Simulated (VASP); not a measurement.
# HfRu (Pm-3m) in VASP: a series of runs

Runs on HfRu. Level: PBEsol. Tasks: single point, relaxation of volume and atoms at fixed shape.

Program: VASP 6.6.1. These are calculated values, not measurements. Logs are shortened: lines on timing, memory, paths and dates and some standing lists are left out, and cuts for length are marked.

## (1) The cell of the first run

The structure is cubic, space group Pm-3m (No. 221). The conventional cell has a = 3.209 Å, b = 3.209 Å, c = 3.209 Å, α = 90.00°, β = 90.00°, γ = 90.00°. Within 3.7 Å of Hf (site symmetry m-3m) lie 8 Ru at 2.78 Å and 6 Hf at 3.21 Å. Within 3.7 Å of Ru (site symmetry m-3m) lie 8 Hf at 2.78 Å and 6 Ru at 3.21 Å.

## (2) Single point, PBEsol

File INCAR:

```
SYSTEM = HfRu
ALGO = Normal ; EDIFF = 1E-7
ENCUT = 520 ; GGA = PS
ISIF = 2 ; ISMEAR = -1
LASPH = .TRUE. ; LCHARG = .FALSE.
LREAL = .FALSE. ; LWAVE = .FALSE.
NBANDS = 19 ; NELM = 80
PREC = Accurate ; SIGMA = 0.05
```

File KPOINTS:

```
k-points
0
G
  8 8 8
  0 0 0
```

File POSCAR:

```
HfRu
1.0
    3.2089504752      0.0000000000      0.0000000000
    0.0000000000      3.2089504752      0.0000000000
    0.0000000000      0.0000000000      3.2089504752
Hf Ru
1 1
Direct
    0.0000000000      0.0000000000      0.0000000000
    0.5000000000      0.5000000000      0.5000000000
```

Potentials or basis: VASP PAW PBE potentials, release 64 (Hf_pv, Ru_pv).

The run is started by

```console
$ cat potpaw_PBE.64/Hf_pv/POTCAR potpaw_PBE.64/Ru_pv/POTCAR > POTCAR
$ mpirun -np 1 vasp_std > vasp.out
```

OUTCAR:

```text
SYSTEM = HfRu
   EDIFF = 1E-7
   ENCUT = 520
   GGA = PS
   ISIF = 2
   ISMEAR = -1
   LASPH = .TRUE.
   LREAL = .FALSE.
   NELM = 80
   PREC = Accurate

 ion  position               nearest neighbor table
   1  0.000  0.000  0.000-   2 2.78   2 2.78   2 2.78   2 2.78   2 2.78   2 2.78   2 2.78   2 2.78

   2  0.500  0.500  0.500-   1 2.78   1 2.78   1 2.78   1 2.78   1 2.78   1 2.78   1 2.78   1 2.78

  LATTYP: Found a simple cubic cell.
 ALAT       =     3.2089504752

  Lattice vectors:

 A1 = (   3.2089504752,   0.0000000000,   0.0000000000)
 A2 = (   0.0000000000,   3.2089504752,   0.0000000000)
 A3 = (   0.0000000000,   0.0000000000,   3.2089504752)

Analysis of symmetry for initial positions (statically):
=====================================================================
 Subroutine PRICEL returns:
 Original cell was already a primitive cell.

 Routine SETGRP: Setting up the symmetry group for a
 simple cubic supercell.

 Subroutine GETGRP returns: Found 48 space group operations
 (whereof 48 operations were pure point group operations)
 out of a pool of 48 trial point group operations.

The static configuration has the point symmetry O_h .

Analysis of symmetry for dynamics (positions and initial velocities):
=====================================================================
 Subroutine PRICEL returns:
 Original cell was already a primitive cell.

 Routine SETGRP: Setting up the symmetry group for a
 simple cubic supercell.

 Subroutine GETGRP returns: Found 48 space group operations
 (whereof 48 operations were pure point group operations)
 out of a pool of 48 trial point group operations.

The dynamic configuration has the point symmetry O_h .

 Subroutine INISYM returns: Found 48 space group operations
 (whereof 48 operations are pure point group operations),
 and found     1 'primitive' translations

----------------------------------------------------------------------------------------

                                     Primitive cell

  volume of cell :      33.0437

  direct lattice vectors                    reciprocal lattice vectors
     3.208950475  0.000000000  0.000000000     0.311628368  0.000000000  0.000000000
     0.000000000  3.208950475  0.000000000     0.000000000  0.311628368  0.000000000
     0.000000000  0.000000000  3.208950475     0.000000000  0.000000000  0.311628368

  length of vectors
     3.208950475  3.208950475  3.208950475     0.311628368  0.311628368  0.311628368

  position of ions in fractional coordinates (direct lattice)
     0.000000000  0.000000000  0.000000000
     0.500000000  0.500000000  0.500000000

  ion indices of the primitive-cell ions
   primitive index   ion index
                 1           1
                 2           2

----------------------------------------------------------------------------------------

 KPOINTS: k-points

Automatic generation of k-mesh.
 Grid dimensions read from file:
 generate k-points for:    8    8    8

 Generating k-lattice:

  Cartesian coordinates                     Fractional coordinates (reciprocal lattice)
     0.038953546  0.000000000  0.000000000     0.125000000  0.000000000  0.000000000
     0.000000000  0.038953546  0.000000000     0.000000000  0.125000000  0.000000000
     0.000000000  0.000000000  0.038953546     0.000000000  0.000000000  0.125000000

  Length of vectors
     0.038953546  0.038953546  0.038953546

  Shift w.r.t. Gamma in fractional coordinates (k-lattice)
     0.000000000  0.000000000  0.000000000

 Subroutine IBZKPT returns following result:
 ===========================================

 Found     35 irreducible k-points:

 Following reciprocal coordinates:
            Coordinates               Weight
  0.000000  0.000000  0.000000      1.000000
  0.125000  0.000000  0.000000      6.000000
  0.250000  0.000000  0.000000      6.000000
  0.375000  0.000000  0.000000      6.000000
  0.500000  0.000000  0.000000      3.000000
  0.125000  0.125000  0.000000     12.000000
[... 16 lines left out ...]
  0.375000  0.375000  0.125000     24.000000
  0.500000  0.375000  0.125000     24.000000
 [... further k-points ...]
   k-points           NKPTS =     35   k-points in BZ     NKDIM =     35   number of bands    NBANDS=     19
   number of dos      NEDOS =    301   number of ions     NIONS =      2
   total plane-waves  NPLWV =  13824
   dimension x,y,z NGX =    24 NGY =   24 NGZ =   24
   dimension x,y,z NGXF=    48 NGYF=   48 NGZF=   48
   ions per type =               1   1
   NGX,Y,Z   is equivalent  to a cutoff of  12.43, 12.43, 12.43 a.u.
   NGXF,Y,Z  is equivalent  to a cutoff of  24.87, 24.87, 24.87 a.u.
 SYSTEM =  HfRu
   PREC   = accura    normal or accurate (medium, high low for compatibility)
   ISTART =      0    job   : 0-new  1-cont  2-samecut
   ICHARG =      2    charge: 1-file 2-atom 10-const
   ISPIN  =      1    spin polarized calculation?
   LNONCOLLINEAR =      F non collinear calculations
   LSORBIT =      F    spin-orbit coupling
   LASPH  =      T    aspherical Exc in radial PAW
   ENCUT  =  520.0 eV  38.22 Ry    6.18 a.u.   5.97  5.97  5.97*2*pi/ulx,y,z
   NELM   =     80;   NELMIN=  2; NELMDL= -5     # of ELM steps
   EDIFF  = 0.1E-06   stopping-criterion for ELM
   LREAL  =      F    real-space projection
   EDIFFG = 0.1E-05   stopping-criterion for IOM
   NSW    =      0    number of steps for IOM
   IBRION =     -1    ionic relax: 0-MD 1-quasi-New 2-CG
   NFREE  =      0    steps in history (QN), initial steepest desc. (CG)
   ISIF   =      2    stress and relaxation
   ISYM   =      2    0-nonsym 1-usesym 2-fastsym
   POTIM  = 0.5000    time-step for ionic-motion
   TEBEG  =    0.0;   TEEND  =   0.0 temperature during run
   PSTRESS=    0.0 pullay stress
   NELECT =      24.0000    total number of electrons
   NUPDOWN=      -1.0000    fix difference up-down
   EMIN   =  10.00;   EMAX   =-10.00  energy-range for DOS
   EFERMI =   0.00;   METHOD = LEGACY
   ISMEAR =    -1;   SIGMA  =   0.05  broadening in eV -4-tet -1-fermi 0-gaus
   EFERMI_NEDOS =   21; number of points for ismear=-14 and -15
   IALGO  =     38    algorithm
   IMIX   =      4    mixing-type and parameters
     AMIX     =   0.40;   BMIX     =  1.00
     AMIX_MAG =   1.60;   BMIX_MAG =  1.00
  volume/ion in A,a.u.               =      16.52       111.50
  Fermi-wavevector in a.u.,A,eV,Ry     =   1.471574  2.780872 29.463842  2.165531
  Thomas-Fermi vector in A             =   2.586694
   LORBIT       =      0    0 simple, 1 ext, 2 COOP (PROOUT), +10 PAW based schemes
   GGA     = PS    functional components
   LHFCALC =     F    Hartree Fock is set to
   AEXX    =    0.0000 exact exchange contribution
   IVDW    =     0    specifies the selected vdW correction
   LEPSILON=     F    determine dielectric tensor
   LRPA    =     F    only Hartree local field effects (RPA)
 non-spin polarized calculation
  energy-cutoff  :      520.00
  volume of cell :       33.04
 maximum number of plane-waves:       912
 NGX is ok and might be reduce to    24
   NGX = 11   NGY = 11   NGZ = 11

 number of electron      24.0000004 magnetization

 Free energy of the ion-electron system (eV)
  ---------------------------------------------------
  ext. energy  EPLUGINS =         0.00000000
  ---------------------------------------------------
  free energy    TOTEN  =       -22.23764574 eV

  energy without entropy =      -22.23077044  energy(sigma->0) =      -22.23420809

 E-fermi :   8.7286     XC(G=0): -12.9739

 val. band max:        8.7185478463   @ k =   0.5000   0.5000   0.2500
 cond. band min:       8.7455605089   @ k =   0.5000   0.5000   0.3750
 fundamental gap:      0.0270126626
 Fermi energy:         8.7286208277

 k-point     1 :       0.0000    0.0000    0.0000
  band No.  band energies     occupation
      1     -33.9374      2.00000
      2     -33.9374      2.00000
      3     -33.9374      2.00000
      4     -21.6983      2.00000
      5     -21.6983      2.00000
      6     -21.6983      2.00000
[... 11 lines left out ...]
     18      17.2522      0.00000
     19      17.2522      0.00000

 k-point     2 :       0.1250    0.0000    0.0000
  band No.  band energies     occupation
      1     -33.9503      2.00000
      2     -33.9354      2.00000
      3     -33.9354      2.00000
      4     -21.7644      2.00000
      5     -21.6969      2.00000
      6     -21.6969      2.00000
[... 11 lines left out ...]
     18      16.3032      0.00000
     19      18.8153      0.00000

 k-point     3 :       0.2500    0.0000    0.0000
  band No.  band energies     occupation
      1     -33.9813      2.00000
      2     -33.9306      2.00000
      3     -33.9306      2.00000
      4     -21.9208      2.00000
      5     -21.6937      2.00000
      6     -21.6937      2.00000
[... 11 lines left out ...]
     18      14.8384      0.00000
     19      19.5943      0.00000

 k-point     4 :       0.3750    0.0000    0.0000
  band No.  band energies     occupation
      1     -34.0121      2.00000
      2     -33.9259      2.00000
      3     -33.9259      2.00000
      4     -22.0728      2.00000
      5     -21.6905      2.00000
      6     -21.6905      2.00000
[... 11 lines left out ...]
     18      14.6252      0.00000
     19      19.5942      0.00000

 k-point     5 :       0.5000    0.0000    0.0000
  band No.  band energies     occupation
      1     -34.0248      2.00000
      2     -33.9239      2.00000
      3     -33.9239      2.00000
      4     -22.1345      2.00000
      5     -21.6891      2.00000
      6     -21.6891      2.00000
[... 11 lines left out ...]
     18      14.9784      0.00000
     19      19.5938      0.00000

 k-point     6 :       0.1250    0.1250    0.0000
  band No.  band energies     occupation
      1     -33.9510      2.00000
      2     -33.9465      2.00000
      3     -33.9335      2.00000
      4     -21.7722      2.00000
      5     -21.7498      2.00000
      6     -21.6949      2.00000
[... 11 lines left out ...]
     18      17.0900      0.00000
     19      18.3257      0.00000

 k-point     7 :       0.2500    0.1250    0.0000
  band No.  band energies     occupation
      1     -33.9810      2.00000
      2     -33.9446      2.00000
      3     -33.9290      2.00000
      4     -21.9141      2.00000
      5     -21.7513      2.00000
      6     -21.6899      2.00000
[... 11 lines left out ...]
     18      15.7242      0.00000
     19      19.5920      0.00000

 k-point     8 :       0.3750    0.1250    0.0000
  band No.  band energies     occupation
      1     -34.0125      2.00000
      2     -33.9411      2.00000
      3     -33.9244      2.00000
      4     -22.0604      2.00000
      5     -21.7443      2.00000
      6     -21.6848      2.00000
[... 256 lines left out ...]
 k-point    20 :       0.2500    0.2500    0.1250
  band No.  band energies     occupation
      1     -33.9813      2.00000
      2     -33.9745      2.00000
      3     -33.9395      2.00000
      4     -21.9046      2.00000
      5     -21.8707      2.00000
      6     -21.7381      2.00000
[... 11 lines left out ...]
     18      17.8162      0.00000
     19      18.9965      0.00000

 k-point    21 :       0.3750    0.2500    0.1250
  band No.  band energies     occupation
      1     -34.0124      2.00000
      2     -33.9759      2.00000
      3     -33.9356      2.00000
      4     -22.0239      2.00000
      5     -21.8693      2.00000
      6     -21.7277      2.00000
[... 11 lines left out ...]
     18      16.5131      0.00000
     19      19.6811      0.00000

 k-point    22 :       0.5000    0.2500    0.1250
  band No.  band energies     occupation
      1     -34.0264      2.00000
      2     -33.9753      2.00000
      3     -33.9340      2.00000
      4     -22.0781      2.00000
      5     -21.8633      2.00000
      6     -21.7230      2.00000
[... 11 lines left out ...]
     18      15.5247      0.00000
     19      19.5967      0.00000

 k-point    23 :       0.3750    0.3750    0.1250
  band No.  band energies     occupation
      1     -34.0139      2.00000
      2     -34.0105      2.00000
      3     -33.9318      2.00000
      4     -22.0053      2.00000
      5     -21.9887      2.00000
      6     -21.7159      2.00000
[... 11 lines left out ...]
     18      16.4763      0.00000
     19      19.0884      0.00000

 k-point    24 :       0.5000    0.3750    0.1250
  band No.  band energies     occupation
      1     -34.0271      2.00000
      2     -34.0121      2.00000
      3     -33.9302      2.00000
      4     -22.0487      2.00000
      5     -21.9864      2.00000
      6     -21.7109      2.00000
[... 11 lines left out ...]
     18      15.6597      0.00000
     19      19.0070      0.00000

 [... further k-points ...]
[... 5 lines left out ...]
  --------------------------------------------------------------------------------------
  -------------------------------------------------------------------------------------
  Total       -0.2272215     -0.2272215     -0.2272215      0.0000000      0.0000000     -0.0000000
  in kB      -11.0171917    -11.0171917    -11.0171917      0.0000000      0.0000000     -0.0000000
  external PRESSURE =     -11.0171917 kB  Pullay stress =       0.0000000 kB

 VOLUME and BASIS-vectors are now :
 -----------------------------------------------------------------------------
  energy-cutoff  :      520.00
  volume of cell :       33.04
      direct lattice vectors                 reciprocal lattice vectors
     3.208950475  0.000000000  0.000000000     0.311628368  0.000000000  0.000000000
     0.000000000  3.208950475  0.000000000     0.000000000  0.311628368  0.000000000
     0.000000000  0.000000000  3.208950475     0.000000000  0.000000000  0.311628368

 POSITION                                       TOTAL-FORCE (eV/Angst)
 -----------------------------------------------------------------------------------
      0.00000      0.00000      0.00000         0.000000      0.000000      0.000000
      1.60448      1.60448      1.60448         0.000000      0.000000      0.000000
 -----------------------------------------------------------------------------------
    total drift:                                0.000000      0.000000     -0.000000

  FREE ENERGIE OF THE ION-ELECTRON SYSTEM (eV)
  ---------------------------------------------------
  free  energy   TOTEN  =       -22.2376457400 eV

  energy  without entropy=      -22.2307704394  energy(sigma->0) =      -22.23420809
```

Wall time 7.3 s (1 thread of Intel Xeon 6975P-C (Granite Rapids), shared host); peak memory 0.15 GiB.

What came out:

```yaml
Free_energy: -22.2376 eV
Pressure: -1.1 GPa
Band_gap_on_the_k_mesh: zero (band 12 reaches 9.41 eV, above the bottom of band 13 at 7.73 eV)
```

Caveat: the PAW data sets were made with another functional, which shifts forces and pressure a little; spin-orbit coupling is left out, which moves the levels of the heavy elements.

## (3) Relaxation of volume and atoms at fixed shape, PBEsol

This run uses another cell than the first one, of 16.90 Å³/atom, 1.023 times its volume.

File INCAR:

```
PREC = Accurate ; ENCUT = 600
EDIFF = 1E-6 ; ISMEAR = -1
SIGMA = 0.05 ; LREAL = False
LASPH = True ; NELM = 60
ALGO = Normal ; ISIF = 8
LWAVE = False ; LCHARG = False
GGA = PS ; IBRION = 2
NSW = 60 ; EDIFFG = -0.01
```

File KPOINTS:

```
Automatic mesh
0
Gamma
  8 8 8
```

File POSCAR:

```
HfRu
1.0
    3.2330000000      0.0000000000      0.0000000000
    0.0000000000      3.2330000000      0.0000000000
    0.0000000000      0.0000000000      3.2330000000
Hf Ru
1 1
Direct
    0.0000000000      0.0000000000      0.0000000000
    0.5000000000      0.5000000000      0.5000000000
```

Potentials or basis: VASP PAW PBE potentials, release 64 (Hf_pv, Ru_pv).

The run is started by

```console
$ cat potpaw_PBE.64/Hf_pv/POTCAR potpaw_PBE.64/Ru_pv/POTCAR > POTCAR
$ mpirun -np 1 vasp_std > vasp.out
```

OUTCAR:

```text
PREC = Accurate
   ENCUT = 600
   EDIFF = 1E-6
   ISMEAR = -1
   LREAL = False
   LASPH = True
   NELM = 60
   ISIF = 8
   GGA = PS
   IBRION = 2
   NSW = 60
   EDIFFG = -0.01

 ion  position               nearest neighbor table
   1  0.000  0.000  0.000-   2 2.80   2 2.80   2 2.80   2 2.80   2 2.80   2 2.80   2 2.80   2 2.80

   2  0.500  0.500  0.500-   1 2.80   1 2.80   1 2.80   1 2.80   1 2.80   1 2.80   1 2.80   1 2.80

  LATTYP: Found a simple cubic cell.
 ALAT       =     3.2330000000

  Lattice vectors:

 A1 = (   3.2330000000,   0.0000000000,   0.0000000000)
 A2 = (   0.0000000000,   3.2330000000,   0.0000000000)
 A3 = (   0.0000000000,   0.0000000000,   3.2330000000)

[... 283 lines left out ...]
 number of electron      24.0000006 magnetization

 Free energy of the ion-electron system (eV)
  ---------------------------------------------------
  ext. energy  EPLUGINS =         0.00000000
  ---------------------------------------------------
  free energy    TOTEN  =       -22.23930504 eV

  energy without entropy =      -22.23217466  energy(sigma->0) =      -22.23573985

 E-fermi :   8.7951     XC(G=0): -13.0027

 val. band max:        8.7844515825   @ k =   0.5000   0.5000   0.2500
 cond. band min:       8.8117288060   @ k =   0.5000   0.5000   0.3750
 fundamental gap:      0.0272772236
 Fermi energy:         8.7951448052

 k-point     1 :       0.0000    0.0000    0.0000
  band No.  band energies     occupation
      1     -33.8819      2.00000
      2     -33.8819      2.00000
      3     -33.8819      2.00000
      4     -21.6202      2.00000
      5     -21.6202      2.00000
      6     -21.6202      2.00000
[... 433 lines left out ...]
      3     -33.8745      2.00000
      4     -21.9771      2.00000
      5     -21.9136      2.00000
      6     -21.6332      2.00000
[... 8 lines left out ...]
     15      11.4767      0.00000
     16      14.2437      0.00000

 [... further k-points ...]
[... 5 lines left out ...]
  --------------------------------------------------------------------------------------
  -------------------------------------------------------------------------------------
  Total        0.0028208      0.0028208      0.0028208      0.0000000      0.0000000     -0.0000000
  in kB        0.1374970      0.1374970      0.1374970      0.0000000      0.0000000     -0.0000000
  external PRESSURE =       0.1374970 kB  Pullay stress =       0.0000000 kB
[... 17 lines left out ...]
  FREE ENERGIE OF THE ION-ELECTRON SYSTEM (eV)
  ---------------------------------------------------
  free  energy   TOTEN  =       -22.2393050389 eV

  energy  without entropy=      -22.2321746646  energy(sigma->0) =      -22.23573985

 reached required accuracy - stopping structural energy minimisation
```

CONTCAR:

```text
HfRu
   1.00000000000000
     3.2032767748233626    0.0000000000000000    0.0000000000000000
     0.0000000000000000    3.2032767748233626    0.0000000000000000
     0.0000000000000000    0.0000000000000000    3.2032767748233626
  Hf              Ru
     1     1
Direct
     0.0000000000000000    0.0000000000000000    0.0000000000000000
     0.5000000000000000    0.5000000000000000    0.5000000000000000

  0.00000000E+00  0.00000000E+00  0.00000000E+00
  0.00000000E+00  0.00000000E+00  0.00000000E+00
```

Wall time 28 s (1 thread of Intel Xeon 6975P-C (Granite Rapids), shared host); peak memory 0.18 GiB.

What came out:

| Property | Result |
| --- | --- |
| Free energy | -22.2393 eV |
| Relaxed volume | 16.43 Å³/atom |
| Relaxed cell | a = 3.203 Å, b = 3.203 Å, c = 3.203 Å, α = 90.00°, β = 90.00°, γ = 90.00° |
| Space group after relaxing (to 0.05 Å) | Pm-3m (No. 221) |
| Energy gained by relaxing | 8.3 meV/atom |
| Ionic steps | 4 |
| Pressure after relaxing | 0.0 GPa |
| Band gap on the k mesh | zero (band 12 reaches 9.48 eV, above the bottom of band 13 at 7.79 eV) |

Step by step:
| step | energy change (eV) | largest force (eV/Å) | pressure (GPa) | volume (Å³) |
| --- | --- | --- | --- | --- |
| 1 | 0.0000 | 0.0000 | -5.65 | 33.79 |
| 2 | 0.0647 | 0.0000 | 14.22 | 30.96 |
| 3 | -0.0166 | 0.0000 | -0.16 | 32.89 |
| 4 | -0.0166 | 0.0000 | 0.01 | 32.87 |

Final structure:
```yaml
crystal:
  lattice:
    - [3.20328, 0.00000, 0.00000]
    - [0.00000, 3.20328, 0.00000]
    - [0.00000, 0.00000, 3.20328]
  atoms:
    - { symbol: Hf, position: [0.00000, 0.00000, 0.00000] }
    - { symbol: Ru, position: [0.50000, 0.50000, 0.50000] }
```

Caveat: the PAW data sets were made with another functional, which shifts forces and pressure a little; spin-orbit coupling is left out, which moves the levels of the heavy elements.
